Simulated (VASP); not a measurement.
# CdPbS2 (R-3m) in VASP: single point with PBEsol

Aim: the single point of CdPbS2 with PBEsol.

Program: VASP 6.6.1. These are calculated values, not measurements. Logs are shortened: lines on timing, memory, paths and dates and some standing lists are left out, and cuts for length are marked.

### Step 1. The cell of the first run

Symmetry: R-3m, No. 166, trigonal system. Conventional cell: a = 4.079 Å, b = 4.079 Å, c = 19.868 Å, α = 90.00°, β = 90.00°, γ = 120.00°. Cd (site symmetry -3m) has 6 S at 2.78 Å within 3.7 Å. Pb (site symmetry -3m) has 6 S at 2.98 Å within 3.9 Å. Within 3.8 Å of S (site symmetry 3m) lie 3 Cd at 2.78 Å and 3 Pb at 2.98 Å and 3 S at 3.79 Å.

### Step 2. Single point, PBEsol

Input file INCAR:

```
ALGO = Normal
EDIFF = 1E-6
ENCUT = 520
GGA = PS
ISIF = 2
ISMEAR = 0
ISYM = 0
LASPH = True
LCHARG = True
LELF = True
LREAL = Auto
LVHAR = True
LWAVE = False
NBANDS = 90
NELM = 60
PREC = Accurate
SIGMA = 0.1
```

Input file KPOINTS:

```
Automatic mesh
0
Gamma
  2 2 2
  0.5 0.5 0.5
```

Input file POSCAR:

```
CdPbS2
1.0
   -4.0785743780      2.3547660151     -6.6225889442
    4.0785743780      2.3547660151     -6.6225889442
    0.0000000000     -4.7095320301     -6.6225889442
Cd Pb S
4 4 8
Direct
    0.5000000000      0.0000000000      0.5000000000
    0.0000000000      0.5000000000      0.5000000000
    0.5000000000      0.5000000000      0.0000000000
    0.0000000000      0.0000000000      0.0000000000
    0.0000000000      0.5000000000      0.0000000000
    0.5000000000      0.0000000000      0.0000000000
    0.0000000000      0.0000000000      0.5000000000
    0.5000000000      0.5000000000      0.5000000000
    0.7587220000      0.2587220000      0.7587220000
    0.2587220000      0.7587220000      0.7587220000
    0.7587220000      0.7587220000      0.2587220000
    0.2587220000      0.2587220000      0.2587220000
    0.2412780000      0.7412780000      0.2412780000
    0.7412780000      0.2412780000      0.2412780000
    0.2412780000      0.2412780000      0.7412780000
    0.7412780000      0.7412780000      0.7412780000
```

Potentials or basis: VASP PAW PBE potentials, release 64 (Cd, Pb_d, S).

Launch:

```sh
$ cat potpaw_PBE.64/Cd/POTCAR potpaw_PBE.64/Pb_d/POTCAR potpaw_PBE.64/S/POTCAR > POTCAR
$ mpirun -np 1 vasp_std > vasp.out
```

OUTCAR:

```text
EDIFF = 1E-6
   ENCUT = 520
   GGA = PS
   ISIF = 2
   ISMEAR = 0
   ISYM = 0
   LASPH = True
   LREAL = Auto
   NELM = 60
   PREC = Accurate

 ion  position               nearest neighbor table
   1  0.500  0.000  0.500-  11 2.78  12 2.78  15 2.78  16 2.78  10 2.78  14 2.78
   2  0.000  0.500  0.500-  11 2.78  12 2.78  15 2.78  16 2.78   9 2.78  13 2.78
   3  0.500  0.500  0.000-   9 2.78  10 2.78  13 2.78  14 2.78  12 2.78  16 2.78
   4  0.000  0.000  0.000-   9 2.78  10 2.78  13 2.78  14 2.78  11 2.78  15 2.78
   5  0.000  0.500  0.000-  11 2.98  12 2.98  15 2.98  16 2.98  10 2.98  14 2.98   6 4.08   6 4.08
                             7 4.08   7 4.08   8 4.08   8 4.08
   6  0.500  0.000  0.000-  11 2.98  12 2.98  15 2.98  16 2.98   9 2.98  13 2.98   5 4.08   5 4.08
                             7 4.08   8 4.08   8 4.08   7 4.08
   7  0.000  0.000  0.500-   9 2.98  10 2.98  13 2.98  14 2.98  12 2.98  16 2.98   8 4.08   8 4.08
                             5 4.08   5 4.08   6 4.08   6 4.08
   8  0.500  0.500  0.500-   9 2.98  10 2.98  13 2.98  14 2.98  11 2.98  15 2.98   7 4.08   7 4.08
                             6 4.08   5 4.08   5 4.08   6 4.08
   9  0.759  0.259  0.759-   3 2.78   4 2.78   2 2.78   7 2.98   8 2.98   6 2.98
  10  0.259  0.759  0.759-   3 2.78   4 2.78   1 2.78   7 2.98   8 2.98   5 2.98
  11  0.759  0.759  0.259-   1 2.78   2 2.78   4 2.78   5 2.98   6 2.98   8 2.98
  12  0.259  0.259  0.259-   1 2.78   2 2.78   3 2.78   5 2.98   6 2.98   7 2.98
  13  0.241  0.741  0.241-   3 2.78   4 2.78   2 2.78   7 2.98   8 2.98   6 2.98
  14  0.741  0.241  0.241-   3 2.78   4 2.78   1 2.78   7 2.98   8 2.98   5 2.98
  15  0.241  0.241  0.741-   1 2.78   2 2.78   4 2.78   5 2.98   6 2.98   8 2.98
  16  0.741  0.741  0.741-   1 2.78   2 2.78   3 2.78   5 2.98   6 2.98   7 2.98

IMPORTANT INFORMATION: All symmetrisations will be switched off!
NOSYMM: (Re-)initialisation of all symmetry stuff for point group C_1.

----------------------------------------------------------------------------------------

                                     Primitive cell

  volume of cell :     381.6236

  direct lattice vectors                    reciprocal lattice vectors
    -4.078574378  2.354766015 -6.622588944    -0.122591855  0.070778441 -0.050332783
     4.078574378  2.354766015 -6.622588944     0.122591855  0.070778441 -0.050332783
     0.000000000 -4.709532030 -6.622588944     0.000000000 -0.141556881 -0.050332783

  length of vectors
     8.126399957  8.126399957  8.126399957     0.150238942  0.150238942  0.150238942

  position of ions in fractional coordinates (direct lattice)
     0.500000000  1.000000000  0.500000000
     1.000000000  0.500000000  0.500000000
     0.500000000  0.500000000  0.000000000
     0.000000000  0.000000000  0.000000000
     0.000000000  0.500000000  0.000000000
     0.500000000  0.000000000  0.000000000
[... 8 lines left out ...]
     0.241278000  0.241278000  0.741278000
     0.741278000  0.741278000  0.741278000

  ion indices of the primitive-cell ions
   primitive index   ion index
                 1           1
                 2           2
                 3           3
                 4           4
                 5           5
                 6           6
[... 8 lines left out ...]
                15          15
                16          16

----------------------------------------------------------------------------------------

 KPOINTS: Automatic mesh

Automatic generation of k-mesh.
 Grid dimensions read from file:
 generate k-points for:    2    2    2

 Generating k-lattice:

  Cartesian coordinates                     Fractional coordinates (reciprocal lattice)
    -0.061295928  0.035389220 -0.025166392     0.500000000  0.000000000 -0.000000000
     0.061295928  0.035389220 -0.025166392     0.000000000  0.500000000 -0.000000000
     0.000000000 -0.070778441 -0.025166392     0.000000000  0.000000000  0.500000000

  Length of vectors
     0.075119471  0.075119471  0.075119471

  Shift w.r.t. Gamma in fractional coordinates (k-lattice)
     0.500000000  0.500000000  0.500000000

 Subroutine IBZKPT returns following result:
 ===========================================

 Found      4 irreducible k-points:

 Following reciprocal coordinates:
            Coordinates               Weight
  0.250000  0.250000  0.250000      2.000000
 -0.250000  0.250000  0.250000      2.000000
  0.250000 -0.250000  0.250000      2.000000
  0.250000  0.250000 -0.250000      2.000000
   k-points           NKPTS =      4   k-points in BZ     NKDIM =      4   number of bands    NBANDS=     90
   number of dos      NEDOS =    301   number of ions     NIONS =     16
   total plane-waves  NPLWV = 216000
   dimension x,y,z NGX =    60 NGY =   60 NGZ =   60
   dimension x,y,z NGXF=   120 NGYF=  120 NGZF=  120
   ions per type =               4   4   8
   NGX,Y,Z   is equivalent  to a cutoff of  12.27, 12.27, 12.27 a.u.
   NGXF,Y,Z  is equivalent  to a cutoff of  24.55, 24.55, 24.55 a.u.
 SYSTEM =  unknown system
   PREC   = accura    normal or accurate (medium, high low for compatibility)
   ISTART =      0    job   : 0-new  1-cont  2-samecut
   ICHARG =      2    charge: 1-file 2-atom 10-const
   ISPIN  =      1    spin polarized calculation?
   LNONCOLLINEAR =      F non collinear calculations
   LSORBIT =      F    spin-orbit coupling
   LASPH  =      T    aspherical Exc in radial PAW
   ENCUT  =  520.0 eV  38.22 Ry    6.18 a.u.  15.11 15.11 15.11*2*pi/ulx,y,z
   NELM   =     60;   NELMIN=  2; NELMDL= -5     # of ELM steps
   EDIFF  = 0.1E-05   stopping-criterion for ELM
   LREAL  =      T    real-space projection
   EDIFFG = 0.1E-04   stopping-criterion for IOM
   NSW    =      0    number of steps for IOM
   IBRION =     -1    ionic relax: 0-MD 1-quasi-New 2-CG
   NFREE  =      0    steps in history (QN), initial steepest desc. (CG)
   ISIF   =      2    stress and relaxation
   ISYM   =      0    0-nonsym 1-usesym 2-fastsym
   POTIM  = 0.5000    time-step for ionic-motion
   TEBEG  =    0.0;   TEEND  =   0.0 temperature during run
   PSTRESS=    0.0 pullay stress
   NELECT =     152.0000    total number of electrons
   NUPDOWN=      -1.0000    fix difference up-down
   EMIN   =  10.00;   EMAX   =-10.00  energy-range for DOS
   EFERMI =   0.00;   METHOD = LEGACY
   ISMEAR =     0;   SIGMA  =   0.10  broadening in eV -4-tet -1-fermi 0-gaus
   EFERMI_NEDOS =   21; number of points for ismear=-14 and -15
   IALGO  =     38    algorithm
   IMIX   =      4    mixing-type and parameters
     AMIX     =   0.40;   BMIX     =  1.00
     AMIX_MAG =   1.60;   BMIX_MAG =  1.00
  volume/ion in A,a.u.               =      23.85       160.96
  Fermi-wavevector in a.u.,A,eV,Ry     =   1.204512  2.276197 19.739986  1.450848
  Thomas-Fermi vector in A             =   2.340234
   LORBIT       =      0    0 simple, 1 ext, 2 COOP (PROOUT), +10 PAW based schemes
   GGA     = PS    functional components
   LHFCALC =     F    Hartree Fock is set to
   AEXX    =    0.0000 exact exchange contribution
   IVDW    =     0    specifies the selected vdW correction
   LEPSILON=     F    determine dielectric tensor
   LRPA    =     F    only Hartree local field effects (RPA)
 non-spin polarized calculation
 Gauss-broadening in eV      SIGMA  =   0.10
  energy-cutoff  :      520.00
  volume of cell :      381.62
 maximum number of plane-waves:     10276
   NGX = 31   NGY = 31   NGZ = 31

 number of electron     152.0000015 magnetization

 Free energy of the ion-electron system (eV)
  ---------------------------------------------------
  ext. energy  EPLUGINS =         0.00000000
  ---------------------------------------------------
  free energy    TOTEN  =       -64.28040901 eV

  energy without entropy =      -64.28040901  energy(sigma->0) =      -64.28040901

 E-fermi :   4.2107     XC(G=0): -10.0994

 val. band max:        3.6879914919   @ k =  -0.2500   0.2500   0.2500
 cond. band min:       5.6560558854   @ k =   0.2500   0.2500   0.2500
 fundamental gap:      1.9680643935
 Fermi energy:         4.2106511110

 k-point     1 :       0.2500    0.2500    0.2500
  band No.  band energies     occupation
      1     -12.3926      2.00000
      2     -12.3926      2.00000
      3     -12.3926      2.00000
      4     -12.3257      2.00000
      5     -12.3257      2.00000
      6     -12.3234      2.00000
[... 80 lines left out ...]
     87       7.8172      0.00000
     88       7.8172      0.00000

 k-point     2 :      -0.2500    0.2500    0.2500
  band No.  band energies     occupation
      1     -12.3640      2.00000
      2     -12.3640      2.00000
      3     -12.3547      2.00000
      4     -12.3542      2.00000
      5     -12.3164      2.00000
      6     -12.3163      2.00000
[... 80 lines left out ...]
     87       7.9508      0.00000
     88       8.1774      0.00000

 k-point     3 :       0.2500   -0.2500    0.2500
  band No.  band energies     occupation
      1     -12.3640      2.00000
      2     -12.3640      2.00000
      3     -12.3547      2.00000
      4     -12.3542      2.00000
      5     -12.3163      2.00000
      6     -12.3163      2.00000
[... 80 lines left out ...]
     87       7.9508      0.00000
     88       8.1774      0.00000

 k-point     4 :       0.2500    0.2500   -0.2500
  band No.  band energies     occupation
      1     -12.3640      2.00000
      2     -12.3640      2.00000
      3     -12.3547      2.00000
      4     -12.3542      2.00000
      5     -12.3164      2.00000
      6     -12.3163      2.00000
[... 80 lines left out ...]
     87       7.9508      0.00000
     88       8.1774      0.00000
 [bands above 88 left out]

------------------------ aborting loop because EDIFF is reached ----------------------------------------

  FORCE on cell =-STRESS in cart. coord.  units (eV):
  Direction    XX          YY          ZZ          XY          YZ          ZX
  --------------------------------------------------------------------------------------
  -------------------------------------------------------------------------------------
  Total       -8.2277169     -8.2275408     -9.8149765     -0.0000559      0.0000873     -0.0000247
  in kB      -34.5425764    -34.5418370    -41.2063979     -0.0002346      0.0003666     -0.0001036
  external PRESSURE =     -36.7636038 kB  Pullay stress =       0.0000000 kB

 VOLUME and BASIS-vectors are now :
 -----------------------------------------------------------------------------
  energy-cutoff  :      520.00
  volume of cell :      381.62
      direct lattice vectors                 reciprocal lattice vectors
    -4.078574378  2.354766015 -6.622588944    -0.122591855  0.070778441 -0.050332783
     4.078574378  2.354766015 -6.622588944     0.122591855  0.070778441 -0.050332783
     0.000000000 -4.709532030 -6.622588944     0.000000000 -0.141556881 -0.050332783

 POSITION                                       TOTAL-FORCE (eV/Angst)
 -----------------------------------------------------------------------------------
     -2.03929     -1.17738     -6.62259        -0.000005      0.000006     -0.000005
      2.03929     -1.17738     -6.62259        -0.000002      0.000006     -0.000006
      0.00000      2.35477     -6.62259        -0.000001     -0.000009      0.000014
      0.00000      0.00000      0.00000         0.000016      0.000000      0.000007
      2.03929      1.17738     -3.31129        -0.000010     -0.000003     -0.000022
     -2.03929      1.17738     -3.31129         0.000015     -0.000011     -0.000021
[... 8 lines left out ...]
      0.00000     -2.35477     -8.10495         0.000005      0.000007      0.067363
      0.00000      0.00000    -14.72754        -0.000003      0.000005      0.067366
 -----------------------------------------------------------------------------------
    total drift:                               -0.000001      0.000017      0.000033

  FREE ENERGIE OF THE ION-ELECTRON SYSTEM (eV)
  ---------------------------------------------------
  free  energy   TOTEN  =       -64.2804090140 eV

  energy  without entropy=      -64.2804090140  energy(sigma->0) =      -64.28040901
```

Run time: 6.9 min. Hardware: 1 thread of Oxide Virtual Turin-like, shared host; peak memory 0.48 GiB.

What came out:

| Quantity | Value |
| --- | --- |
| Free energy | -64.2804 eV |
| Pressure | -3.7 GPa |
| Largest force | 0.067 eV/Å |
| Band gap on the k mesh | 1.97 eV |

Forces in eV/Å, atoms in the order of the input:
```
Cd   0.000  0.000  0.000
Cd   0.000  0.000  0.000
Cd   0.000  0.000  0.000
Cd   0.000  0.000  0.000
Pb   0.000  0.000  0.000
Pb   0.000  0.000  0.000
Pb   0.000  0.000  0.000
Pb   0.000  0.000  0.000
S    0.000  0.000 -0.067
S    0.000  0.000 -0.067
S    0.000  0.000 -0.067
S    0.000  0.000 -0.067
S    0.000  0.000  0.067
S    0.000  0.000  0.067
S    0.000  0.000  0.067
S    0.000  0.000  0.067
```

Stress tensor (GPa, compression positive):
```
-3.45  0.00  0.00
 0.00 -3.45  0.00
 0.00  0.00 -4.12
```

Levels at points of the mesh, in eV from the valence-band top:
```csv
k point,band 73,band 74,band 75,band 76,band 77,band 78,band 79,band 80
"(0.25, 0.25, 0.25)",-0.81,-0.55,-0.55,-0.25,1.97,2.23,2.23,2.23
```

Caveat: the cell stands under tension; the PAW data sets were made with another functional, which shifts forces and pressure a little; spin-orbit coupling is left out, which moves the levels of the heavy elements; a shifted mesh leaves out Γ, where band edges can lie.
